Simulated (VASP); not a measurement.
# Si (P6/mmm) in VASP: notebook

The runs below take Si through relaxation of cell and atoms, with PBEsol.

All numbers are computed with VASP 6.6.1; they aren't measurements. Logs are shortened: lines on timing, memory, paths and dates and some standing lists are left out, and cuts for length are marked.

## (1) The crystal as given

It takes space group P6/mmm (No. 191, hexagonal). The conventional cell has a = 2.527 Å, b = 2.527 Å, c = 2.373 Å, α = 90.00°, β = 90.00°, γ = 120.00°. Si (site symmetry 6/mmm) is surrounded by 8 Si at 2.37 to 2.53 Å.

This isn't the form of Si at room conditions, which is diamond.

## (2) Relaxation of cell and atoms, PBEsol, target pressure 10 GPa, at which the enthalpy is minimised

INCAR reads:

```
PREC     = Accurate       # precision mode
ENCUT    = 600            # plane-wave cutoff, eV
EDIFF    = 1E-6           # SCF threshold, eV
ISMEAR   = 1              # smearing method
SIGMA    = 0.1            # smearing width, eV
LREAL    = False          # projectors in reciprocal space
LASPH    = True           # aspherical terms in the spheres
NELM     = 100            # most SCF steps
ALGO     = Normal         # electronic algorithm
ISIF     = 3              # what is computed and relaxed
LWAVE    = False          # write WAVECAR
LCHARG   = False          # write CHGCAR
GGA      = PS             # functional
IBRION   = 2              # ionic algorithm
NSW      = 80             # ionic steps
EDIFFG   = -0.01          # ionic threshold
PSTRESS  = 100.0
```

KPOINTS reads:

```
Automatic mesh
0
Gamma
  12 12 11
```

POSCAR reads:

```
Si
1.0
    2.5270000000      0.0000000000      0.0000000000
   -1.2635000000      2.1884460000      0.0000000000
    0.0000000000      0.0000000000      2.3730000000
Si
1
Direct
    0.0000000000      0.0000000000      0.0000000000
```

Potentials or basis: VASP PAW PBE potentials, release 64 (Si).

The run is started by

```bash
> cat potpaw_PBE.64/Si/POTCAR > POTCAR
> mpirun -np 1 vasp_std > vasp.out
```

OUTCAR:

```text
PREC = Accurate
   ENCUT = 600
   EDIFF = 1E-6
   ISMEAR = 1
   LREAL = False
   LASPH = True
   NELM = 100
   ISIF = 3
   GGA = PS
   IBRION = 2
   NSW = 80
   EDIFFG = -0.01
   PSTRESS = 100.0

 ion  position               nearest neighbor table
   1  0.000  0.000  0.000-

  LATTYP: Found a hexagonal cell.
 ALAT       =     2.5270000000
 C/A-ratio  =     0.9390581717

  Lattice vectors:

 A1 = (   2.5270000000,   0.0000000000,   0.0000000000)
 A2 = (  -1.2635000000,   2.1884460000,   0.0000000000)
 A3 = (   0.0000000000,   0.0000000000,   2.3730000000)

Analysis of symmetry for initial positions (statically):
=====================================================================
 Subroutine PRICEL returns:
 Original cell was already a primitive cell.

 Routine SETGRP: Setting up the symmetry group for a
 hexagonal supercell.

 Subroutine GETGRP returns: Found 24 space group operations
 (whereof 24 operations were pure point group operations)
 out of a pool of 24 trial point group operations.

The static configuration has the point symmetry D_6h.

Analysis of symmetry for dynamics (positions and initial velocities):
=====================================================================
 Subroutine PRICEL returns:
 Original cell was already a primitive cell.

 Routine SETGRP: Setting up the symmetry group for a
 hexagonal supercell.

 Subroutine GETGRP returns: Found 24 space group operations
 (whereof 24 operations were pure point group operations)
 out of a pool of 24 trial point group operations.

The dynamic configuration has the point symmetry D_6h.

 Subroutine INISYM returns: Found 24 space group operations
 (whereof 24 operations are pure point group operations),
 and found     1 'primitive' translations

----------------------------------------------------------------------------------------

                                     Primitive cell

  volume of cell :      13.1232

  direct lattice vectors                    reciprocal lattice vectors
     2.527000000  0.000000000  0.000000000     0.395726157  0.228472624  0.000000000
    -1.263500000  2.188446000  0.000000000     0.000000000  0.456945248  0.000000000
     0.000000000  0.000000000  2.373000000     0.000000000  0.000000000  0.421407501

  length of vectors
     2.527000000  2.526999831  2.373000000     0.456945217  0.456945248  0.421407501

  position of ions in fractional coordinates (direct lattice)
     0.000000000  0.000000000  0.000000000

  ion indices of the primitive-cell ions
   primitive index   ion index
                 1           1

----------------------------------------------------------------------------------------

 KPOINTS: Automatic mesh

Automatic generation of k-mesh.
 Grid dimensions read from file:
 generate k-points for:   12   12   11

 Generating k-lattice:

  Cartesian coordinates                     Fractional coordinates (reciprocal lattice)
     0.032977180  0.019039385  0.000000000     0.083333333 -0.000000000  0.000000000
     0.000000000  0.038078771  0.000000000     0.000000000  0.083333333  0.000000000
     0.000000000  0.000000000  0.038309773     0.000000000  0.000000000  0.090909091

  Length of vectors
     0.038078768  0.038078771  0.038309773

  Shift w.r.t. Gamma in fractional coordinates (k-lattice)
     0.000000000  0.000000000  0.000000000

 Subroutine IBZKPT returns following result:
 ===========================================

 Found    114 irreducible k-points:

 Following reciprocal coordinates:
            Coordinates               Weight
  0.000000  0.000000  0.000000      1.000000
  0.083333  0.000000  0.000000      6.000000
  0.166667 -0.000000  0.000000      6.000000
  0.250000  0.000000  0.000000      6.000000
  0.333333 -0.000000  0.000000      6.000000
  0.416667  0.000000  0.000000      6.000000
[... 16 lines left out ...]
  0.250000  0.000000  0.090909     12.000000
  0.333333 -0.000000  0.090909     12.000000
 [... further k-points ...]
   k-points           NKPTS =    114   k-points in BZ     NKDIM =    114   number of bands    NBANDS=      6
   number of dos      NEDOS =    301   number of ions     NIONS =      1
   total plane-waves  NPLWV =   8000
   dimension x,y,z NGX =    20 NGY =   20 NGZ =   20
   dimension x,y,z NGXF=    40 NGYF=   40 NGZF=   40
   ions per type =               1
   NGX,Y,Z   is equivalent  to a cutoff of  13.16, 13.16, 14.01 a.u.
   NGXF,Y,Z  is equivalent  to a cutoff of  26.32, 26.32, 28.02 a.u.
 SYSTEM =  unknown system
   PREC   = accura    normal or accurate (medium, high low for compatibility)
   ISTART =      0    job   : 0-new  1-cont  2-samecut
   ICHARG =      2    charge: 1-file 2-atom 10-const
   ISPIN  =      1    spin polarized calculation?
   LNONCOLLINEAR =      F non collinear calculations
   LSORBIT =      F    spin-orbit coupling
   LASPH  =      T    aspherical Exc in radial PAW
   ENCUT  =  600.0 eV  44.10 Ry    6.64 a.u.   5.05  5.05  4.74*2*pi/ulx,y,z
   NELM   =    100;   NELMIN=  2; NELMDL= -5     # of ELM steps
   EDIFF  = 0.1E-05   stopping-criterion for ELM
   LREAL  =      F    real-space projection
   EDIFFG = -.1E-01   stopping-criterion for IOM
   NSW    =     80    number of steps for IOM
   IBRION =      2    ionic relax: 0-MD 1-quasi-New 2-CG
   NFREE  =      1    steps in history (QN), initial steepest desc. (CG)
   ISIF   =      3    stress and relaxation
   ISYM   =      2    0-nonsym 1-usesym 2-fastsym
   POTIM  = 0.5000    time-step for ionic-motion
   TEBEG  =    0.0;   TEEND  =   0.0 temperature during run
   PSTRESS=  100.0 pullay stress
   NELECT =       4.0000    total number of electrons
   NUPDOWN=      -1.0000    fix difference up-down
   EMIN   =  10.00;   EMAX   =-10.00  energy-range for DOS
   EFERMI =   0.00;   METHOD = LEGACY
   ISMEAR =     1;   SIGMA  =   0.10  broadening in eV -4-tet -1-fermi 0-gaus
   EFERMI_NEDOS =   21; number of points for ismear=-14 and -15
   IALGO  =     38    algorithm
   IMIX   =      4    mixing-type and parameters
     AMIX     =   0.40;   BMIX     =  1.00
     AMIX_MAG =   1.60;   BMIX_MAG =  1.00
  volume/ion in A,a.u.               =      13.12        88.56
  Fermi-wavevector in a.u.,A,eV,Ry     =   1.101747  2.082000 16.515385  1.213847
  Thomas-Fermi vector in A             =   2.238179
   LORBIT       =      0    0 simple, 1 ext, 2 COOP (PROOUT), +10 PAW based schemes
   GGA     = PS    functional components
   LHFCALC =     F    Hartree Fock is set to
   AEXX    =    0.0000 exact exchange contribution
   IVDW    =     0    specifies the selected vdW correction
   LEPSILON=     F    determine dielectric tensor
   LRPA    =     F    only Hartree local field effects (RPA)
 conjugate gradient relaxation of ions
 non-spin polarized calculation
 Methfessel and Paxton  Order N= 1 SIGMA  =   0.10
  energy-cutoff  :      600.00
  volume of cell :       13.12
 maximum number of plane-waves:       450
   NGX = 11   NGY = 11   NGZ =  9

--------------------------------------- Ionic step        1  -------------------------------------------

 number of electron       4.0000000 magnetization

 Free energy of the ion-electron system (eV)
  ---------------------------------------------------
  ext. energy  EPLUGINS =         0.00000000
  ---------------------------------------------------
  free energy    TOTEN  =        -5.47240851 eV

  energy without entropy =       -5.47180782  energy(sigma->0) =       -5.47220828

------------------------ aborting loop because EDIFF is reached ----------------------------------------

  FORCE on cell =-STRESS in cart. coord.  units (eV):
  Direction    XX          YY          ZZ          XY          YZ          ZX
  --------------------------------------------------------------------------------------
  -------------------------------------------------------------------------------------
  Total        1.2179074      1.2179072      1.9393471      0.0000000      0.0000000      0.0000000
  in kB      148.6914628    148.6914363    236.7703431      0.0000000      0.0000000      0.0000000
  external PRESSURE =      78.0510807 kB  Pullay stress =     100.0000000 kB
[... 22 lines left out ...]
  enthalpy is  TOTEN    =        -4.6533249069 eV   P V=        0.8190836041

--------------------------------------- Ionic step        2  -------------------------------------------

 number of electron       4.0000001 magnetization

 E-fermi :   9.8574     XC(G=0): -11.2126

 val. band max:        9.7604587563   @ k =   0.3333   0.2500   0.3636
 cond. band min:       9.8612527453   @ k =   0.2500   0.0833   0.0909
 fundamental gap:      0.1007939890
 Fermi energy:         9.8573994466

 k-point     1 :       0.0000    0.0000    0.0000
  band No.  band energies     occupation
      1      -4.4329      2.00000
      2      17.0793      0.00000
      3      17.0964      0.00000
      4      21.1151      0.00000
      5      21.1151      0.00000
      6      22.5959      0.00000

 k-point     2 :       0.0833    0.0000    0.0000
  band No.  band energies     occupation
      1      -4.2305      2.00000
      2      16.6290      0.00000
      3      17.2504      0.00000
      4      19.4148      0.00000
      5      19.8100      0.00000
      6      22.7335      0.00000
[... 269 lines left out ...]
  enthalpy is  TOTEN    =        -4.6714195807 eV   P V=        0.8566391701

--------------------------------------- Ionic step        4  -------------------------------------------

 number of electron       4.0000000 magnetization

 Free energy of the ion-electron system (eV)
  ---------------------------------------------------
  ext. energy  EPLUGINS =         0.00000000
  ---------------------------------------------------
  free energy    TOTEN  =        -5.52654345 eV

  energy without entropy =       -5.52642082  energy(sigma->0) =       -5.52650257

 E-fermi :  10.4858     XC(G=0): -11.4072

 val. band max:       10.4680232448   @ k =   0.4167   0.0000   0.4545
 cond. band min:      10.6479227036   @ k =   0.4167   0.1667   0.0000
 fundamental gap:      0.1798994588
 Fermi energy:        10.4858288525

 k-point     1 :       0.0000    0.0000    0.0000
  band No.  band energies     occupation
      1      -4.2200      2.00000
      2      17.9754      0.00000
      3      18.5856      0.00000
      4      21.9616      0.00000
      5      21.9616      0.00000
      6      23.2489      0.00000

 k-point     2 :       0.0833    0.0000    0.0000
  band No.  band energies     occupation
      1      -4.0135      2.00000
      2      17.4101      0.00000
      3      18.7589      0.00000
      4      20.1956      0.00000
      5      20.5604      0.00000
      6      23.5416      0.00000
[... 226 lines left out ...]
  FREE ENERGIE OF THE ION-ELECTRON SYSTEM (eV)
  ---------------------------------------------------
  free  energy   TOTEN  =        -5.5265434506 eV

  energy  without entropy=       -5.5264208158  energy(sigma->0) =       -5.52650257

  enthalpy is  TOTEN    =        -4.6714518693 eV   P V=        0.8550915813

 reached required accuracy - stopping structural energy minimisation
```

It took 10 s on 1 thread of Intel Xeon Platinum 8488C (Sapphire Rapids), shared host; peak memory 0.12 GiB.

Results:

```
Free energy                                            : -5.5265 eV
Relaxed volume                                         : 13.70 Å³/atom
Relaxed cell                                           : a = 2.550 Å, b = 2.550 Å, c = 2.433 Å, α = 90.00°, β = 90.00°, γ = 120.00°
Space group after relaxing (to 0.05 Å)                 : P6/mmm (No. 191)
Energy change on relaxing (the enthalpy is what falls) : -54.1 meV/atom
Ionic steps                                            : 4
Pressure after relaxing                                : 10.0 GPa
Band gap on the k mesh                                 : none (metal or under the smearing width)
```

Step by step:
| step | energy change (eV) | largest force (eV/Å) | pressure (GPa) | volume (Å³) |
| --- | --- | --- | --- | --- |
| 1 | 0.0000 | 0.0000 | 17.81 | 13.12 |
| 2 | -0.0775 | 0.0000 | 3.00 | 14.37 |
| 3 | -0.0557 | 0.0000 | 9.71 | 13.72 |
| 4 | -0.0541 | 0.0000 | 10.01 | 13.70 |

Final structure:
```xyz
1
Lattice="2.5498 0.0000 0.0000 -1.2749 2.2082 0.0000 0.0000 0.0000 2.4332" Properties=species:S:1:pos:R:3 pbc="T T T"
Si    0.0000    0.0000    0.0000
```

Caveat: the cell is relaxed towards a set pressure, so the enthalpy falls and the energy may rise; the PAW data sets were made with another functional, which shifts forces and pressure a little. Zero-point motion and thermal expansion aren't in these numbers.

## (3) Relaxation of cell and atoms, PBEsol, target pressure 20 GPa, at which the enthalpy is minimised

INCAR reads:

```
ALGO     = Normal         # electronic algorithm
EDIFF    = 1E-7           # SCF threshold, eV
EDIFFG   = -0.01          # ionic threshold
ENCUT    = 600            # plane-wave cutoff, eV
GGA      = PS             # functional
IBRION   = 2              # ionic algorithm
ISIF     = 3              # what is computed and relaxed
ISMEAR   = 1              # smearing method
LASPH    = T              # aspherical terms in the spheres
LCHARG   = F              # write CHGCAR
LREAL    = F              # projectors in reciprocal space
LWAVE    = F              # write WAVECAR
NELM     = 60             # most SCF steps
NSW      = 80             # ionic steps
PREC     = Accurate       # precision mode
PSTRESS  = 200.0        
SIGMA    = 0.1            # smearing width, eV
```

KPOINTS reads:

```
k-points
0
Gamma
  12 12 11
```

POSCAR is that of step 2.

Potentials or basis: VASP PAW PBE potentials, release 64 (Si).

The run is started by

```bash
> cat potpaw_PBE.64/Si/POTCAR > POTCAR
> mpirun -np 1 vasp_std > vasp.out
```

It took 14 s on 1 thread of Intel Xeon Platinum 8488C (Sapphire Rapids), shared host; peak memory 0.12 GiB.

It converged, with:

| Property | Result |
| --- | --- |
| Free energy | -5.4578 eV |
| Relaxed volume | 12.95 Å³/atom |
| Relaxed cell | a = 2.501 Å, b = 2.501 Å, c = 2.392 Å, α = 90.00°, β = 90.00°, γ = 120.00° |
| Space group after relaxing (to 0.05 Å) | P6/mmm (No. 191) |
| Energy change on relaxing (the enthalpy is what falls) | +14.7 meV/atom |
| Ionic steps | 6 |
| Pressure after relaxing | 20.0 GPa |
| Band gap on the k mesh | none (metal or under the smearing width) |

Stress tensor (GPa, compression positive):
```
19.96  0.00  0.00
 0.00 19.96  0.00
 0.00  0.00 20.04
```

Step by step:
```csv
step,energy change (eV),largest force (eV/Å),pressure (GPa),volume (Å³)
1,0.0000,0.0000,17.81,13.12
2,0.0416,0.0000,22.77,12.78
3,0.0167,0.0000,20.23,12.94
4,0.0159,0.0000,20.14,12.94
5,0.0129,0.0000,19.76,12.97
6,0.0147,0.0000,19.98,12.95
```

Final structure:
```
CELL_PARAMETERS angstrom
2.50055 0.00000 0.00000
-1.25028 2.16554 0.00000
0.00000 0.00000 2.39211
ATOMIC_POSITIONS crystal
Si 0.00000 0.00000 0.00000
```

Levels at points of the mesh, in eV from the Fermi level:
| k point | band 1 | band 2 | band 3 | band 4 | band 5 |
| --- | --- | --- | --- | --- | --- |
| (0.00, 0.00, 0.00) | -15.28 | 7.45 | 8.38 | 12.17 | 12.17 |
| (0.50, 0.00, 0.00) | -7.80 | -7.60 | 6.03 | 6.80 | 14.24 |

Caveat: the cell is relaxed towards a set pressure, so the enthalpy falls and the energy may rise; the PAW data sets were made with another functional, which shifts forces and pressure a little.
